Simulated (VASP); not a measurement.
# MgCdTe2 in VASP: reference runs

How does MgCdTe2 come out in PBE? The cell is run as given.

Program: VASP 6.6.1. These are calculated values, not measurements. Logs are shortened: lines on timing, memory, paths and dates and some standing lists are left out, and cuts for length are marked.

**1. The cell of the first run**

The cell holds a slab with vacuum, 8 atoms: a = 4.611 Å, b = 4.611 Å, c = 27.173 Å, α = 90.00°, β = 90.00°, γ = 120.00°.

**2. Single point, PBE (the (0 0 1) slab of MgCdTe2, cut from the database cell, not relaxed)**

File INCAR:

```
PREC = Accurate ; ENCUT = 520
EDIFF = 1E-7 ; ISMEAR = -1
SIGMA = 0.05 ; LREAL = F
LASPH = T ; NELM = 100
ALGO = Normal ; ISIF = 2
LWAVE = F ; LCHARG = F
LDIPOL = T ; IDIPOL = 3
DIPOL = 0.5 0.5 0.499 ; GGA = PE
NBANDS = 36
```

File KPOINTS:

```
Automatic mesh
0
Gamma
  7 7 1
```

File POSCAR:

```
MgCdTe2
1.0
    4.6111893314      0.0000000000      0.0000000000
   -2.3055946658      3.9934071027      0.0000000000
    0.0000000000      0.0000000000     27.1733906451
Te Mg Cd
4 2 2
Direct
    0.0000000000      0.0000000000      0.2760053060
    0.3333333333      0.6666666667      0.4117217977
    0.6666666667      0.3333333333      0.5522536967
    0.0000000000      0.0000000000      0.6879701884
    0.3333333333      0.6666666667      0.3085237389
    0.0000000000      0.0000000000      0.5847721295
    0.6666666667      0.3333333333      0.4477463033
    0.3333333333      0.6666666667      0.7239946940
```

Potentials or basis: VASP PAW PBE potentials, release 64 (Te, Mg, Cd).

On the command line:

```sh
$ cat potpaw_PBE.64/Te/POTCAR potpaw_PBE.64/Mg/POTCAR potpaw_PBE.64/Cd/POTCAR > POTCAR
$ mpirun -np 1 vasp_std > vasp.out
```

OUTCAR:

```text
PREC = Accurate
   ENCUT = 520
   EDIFF = 1E-7
   ISMEAR = -1
   LREAL = F
   LASPH = T
   NELM = 100
   ISIF = 2
   GGA = PE

 ion  position               nearest neighbor table
   1  0.000  0.000  0.276-   5 2.81   5 2.81   5 2.81
   2  0.333  0.667  0.412-   5 2.80   7 2.84   7 2.84   7 2.84
   3  0.667  0.333  0.552-   6 2.81   6 2.81   6 2.81   7 2.84
   4  0.000  0.000  0.688-   6 2.80   8 2.84   8 2.84   8 2.84
   5  0.333  0.667  0.309-   2 2.80   1 2.81   1 2.81   1 2.81
   6  0.000  0.000  0.585-   4 2.80   3 2.81   3 2.81   3 2.81
   7  0.667  0.333  0.448-   2 2.84   2 2.84   2 2.84   3 2.84
   8  0.333  0.667  0.724-   4 2.84   4 2.84   4 2.84

  LATTYP: Found a hexagonal cell.
 ALAT       =     4.6111893314
 C/A-ratio  =     5.8929245130

  Lattice vectors:

 A1 = (   4.6111893314,   0.0000000000,   0.0000000000)
 A2 = (  -2.3055946658,   3.9934071027,   0.0000000000)
 A3 = (   0.0000000000,   0.0000000000,  27.1733906451)

Analysis of symmetry for initial positions (statically):
=====================================================================
 Subroutine PRICEL returns:
 Original cell was already a primitive cell.

 Routine SETGRP: Setting up the symmetry group for a
 hexagonal supercell.

 Subroutine GETGRP returns: Found  6 space group operations
 (whereof  6 operations were pure point group operations)
 out of a pool of 24 trial point group operations.

The static configuration has the point symmetry C_3v.

Analysis of symmetry for dynamics (positions and initial velocities):
=====================================================================
 Subroutine PRICEL returns:
 Original cell was already a primitive cell.

 Routine SETGRP: Setting up the symmetry group for a
 hexagonal supercell.

 Subroutine GETGRP returns: Found  6 space group operations
 (whereof  6 operations were pure point group operations)
 out of a pool of 24 trial point group operations.

The dynamic configuration has the point symmetry C_3v.

 Subroutine INISYM returns: Found  6 space group operations
 (whereof  6 operations are pure point group operations),
 and found     1 'primitive' translations

----------------------------------------------------------------------------------------

                                     Primitive cell

  volume of cell :     500.3805

[... 93 lines left out ...]
   PSTRESS=    0.0 pullay stress
   NELECT =      52.0000    total number of electrons
   NUPDOWN=      -1.0000    fix difference up-down
   EMIN   =  10.00;   EMAX   =-10.00  energy-range for DOS
   EFERMI =   0.00;   METHOD = LEGACY
   ISMEAR =    -1;   SIGMA  =   0.05  broadening in eV -4-tet -1-fermi 0-gaus
   EFERMI_NEDOS =   21; number of points for ismear=-14 and -15
   IALGO  =     38    algorithm
   IMIX   =      4    mixing-type and parameters
     AMIX     =   0.40;   BMIX     =  1.00
     AMIX_MAG =   1.60;   BMIX_MAG =  1.00
  volume/ion in A,a.u.               =      62.55       422.09
  Fermi-wavevector in a.u.,A,eV,Ry     =   0.769678  1.454481  8.060152  0.592404
  Thomas-Fermi vector in A             =   1.870719
   LORBIT       =      0    0 simple, 1 ext, 2 COOP (PROOUT), +10 PAW based schemes
   GGA     = PE    functional components
   LHFCALC =     F    Hartree Fock is set to
   AEXX    =    0.0000 exact exchange contribution
   IVDW    =     0    specifies the selected vdW correction
   LEPSILON=     F    determine dielectric tensor
   LRPA    =     F    only Hartree local field effects (RPA)
 non-spin polarized calculation
  energy-cutoff  :      520.00
  volume of cell :      500.38
 maximum number of plane-waves:     13535
 NGX is ok and might be reduce to    36
   NGX = 17   NGY = 17   NGZ =101

 dipolmoment           0.000000      0.000000      0.000035 electrons x Angstroem

 number of electron      52.0000010 magnetization

 dipolmoment           0.000000      0.000000     -0.329551 electrons x Angstroem

 Free energy of the ion-electron system (eV)
  ---------------------------------------------------
  ext. energy  EPLUGINS =         0.00000000
  ---------------------------------------------------
  free energy    TOTEN  =       -20.75941137 eV

  energy without entropy =      -20.69497991  energy(sigma->0) =      -20.72719564

 E-fermi :  -0.5497     XC(G=0):  -4.9714

 val. band max:       -0.6076909155   @ k =   0.1429   0.0000   0.0000
 cond. band min:      -0.5237353019   @ k =   0.1429   0.0000   0.0000
 fundamental gap:      0.0839556136
 Fermi energy:        -0.5497380592

 k-point     1 :       0.0000    0.0000    0.0000
  band No.  band energies     occupation
      1     -12.8231      2.00000
      2     -11.8849      2.00000
      3     -11.3402      2.00000
      4     -10.2052      2.00000
      5     -10.2052      2.00000
      6     -10.0561      2.00000
[... 301 lines left out ...]
     35       4.2882      0.00000
     36       4.4928      0.00000

------------------------ aborting loop because EDIFF is reached ----------------------------------------

 vacuum level on the upper side and lower side of the slab       (xc-potential included)        -1.736         1.464

  FORCE on cell =-STRESS in cart. coord.  units (eV):
  Direction    XX          YY          ZZ          XY          YZ          ZX
  --------------------------------------------------------------------------------------
  -------------------------------------------------------------------------------------
  Total        0.9305915      0.9305915      2.4378598     -0.0000000      0.0000000     -0.0000000
  in kB        2.9796777      2.9796777      7.8058271     -0.0000000      0.0000000     -0.0000000
  external PRESSURE =       4.5883942 kB  Pullay stress =       0.0000000 kB

 VOLUME and BASIS-vectors are now :
 -----------------------------------------------------------------------------
  energy-cutoff  :      520.00
  volume of cell :      500.38
      direct lattice vectors                 reciprocal lattice vectors
     4.611189331  0.000000000  0.000000000     0.216863791  0.125206368  0.000000000
    -2.305594666  3.993407103  0.000000000     0.000000000  0.250412736  0.000000000
     0.000000000  0.000000000 27.173390645     0.000000000  0.000000000  0.036800707

 POSITION                                       TOTAL-FORCE (eV/Angst)
 -----------------------------------------------------------------------------------
      0.00000      0.00000      7.50000         0.000000     -0.000000      0.082142
     -0.00000      2.66227     11.18788        -0.000000     -0.000000      0.356698
      2.30559      1.33114     15.00661        -0.000000      0.000000      0.474854
      0.00000      0.00000     18.69448         0.000000     -0.000000      0.615146
     -0.00000      2.66227      8.38364         0.000000     -0.000000     -0.393261
      0.00000      0.00000     15.89024         0.000000     -0.000000     -0.448402
      2.30559      1.33114     12.16679        -0.000000     -0.000000     -0.416999
     -0.00000      2.66227     19.67339        -0.000000      0.000000     -0.270178
 -----------------------------------------------------------------------------------
    total drift:                                0.000001     -0.000000     -0.000154

  FREE ENERGIE OF THE ION-ELECTRON SYSTEM (eV)
  ---------------------------------------------------
  free  energy   TOTEN  =       -20.7594113657 eV

  energy  without entropy=      -20.6949799087  energy(sigma->0) =      -20.72719564

 vacuum level on the upper side and lower side of the slab         2.241         5.508
```

Wall time 7 min (1 thread of Intel Xeon Platinum 8259CL at 2.50GHz (Skylake/Cascade Lake), shared host); peak memory 0.64 GiB.

What came out:

| Quantity | Value |
| --- | --- |
| Free energy | -20.7594 eV |
| Largest force | 0.615 eV/Å |
| Band gap on the k mesh | none (metal or under the smearing width) |

Forces on the atoms (eV/Å):
```
Te   0.000  0.000  0.082
Te   0.000  0.000  0.357
Te   0.000  0.000  0.475
Te   0.000  0.000  0.615
Mg   0.000  0.000 -0.393
Mg   0.000  0.000 -0.448
Cd   0.000  0.000 -0.417
Cd   0.000  0.000 -0.270
```

Levels at points of the mesh, in eV from the Fermi level:
```
           k point  band 24  band 25  band 26  band 27  band 28  band 29
(0.00, 0.00, 0.00)    -0.45    -0.12     0.06     0.06     1.24     1.61
```

The run has no spin-orbit coupling, so splittings on Te are missing.
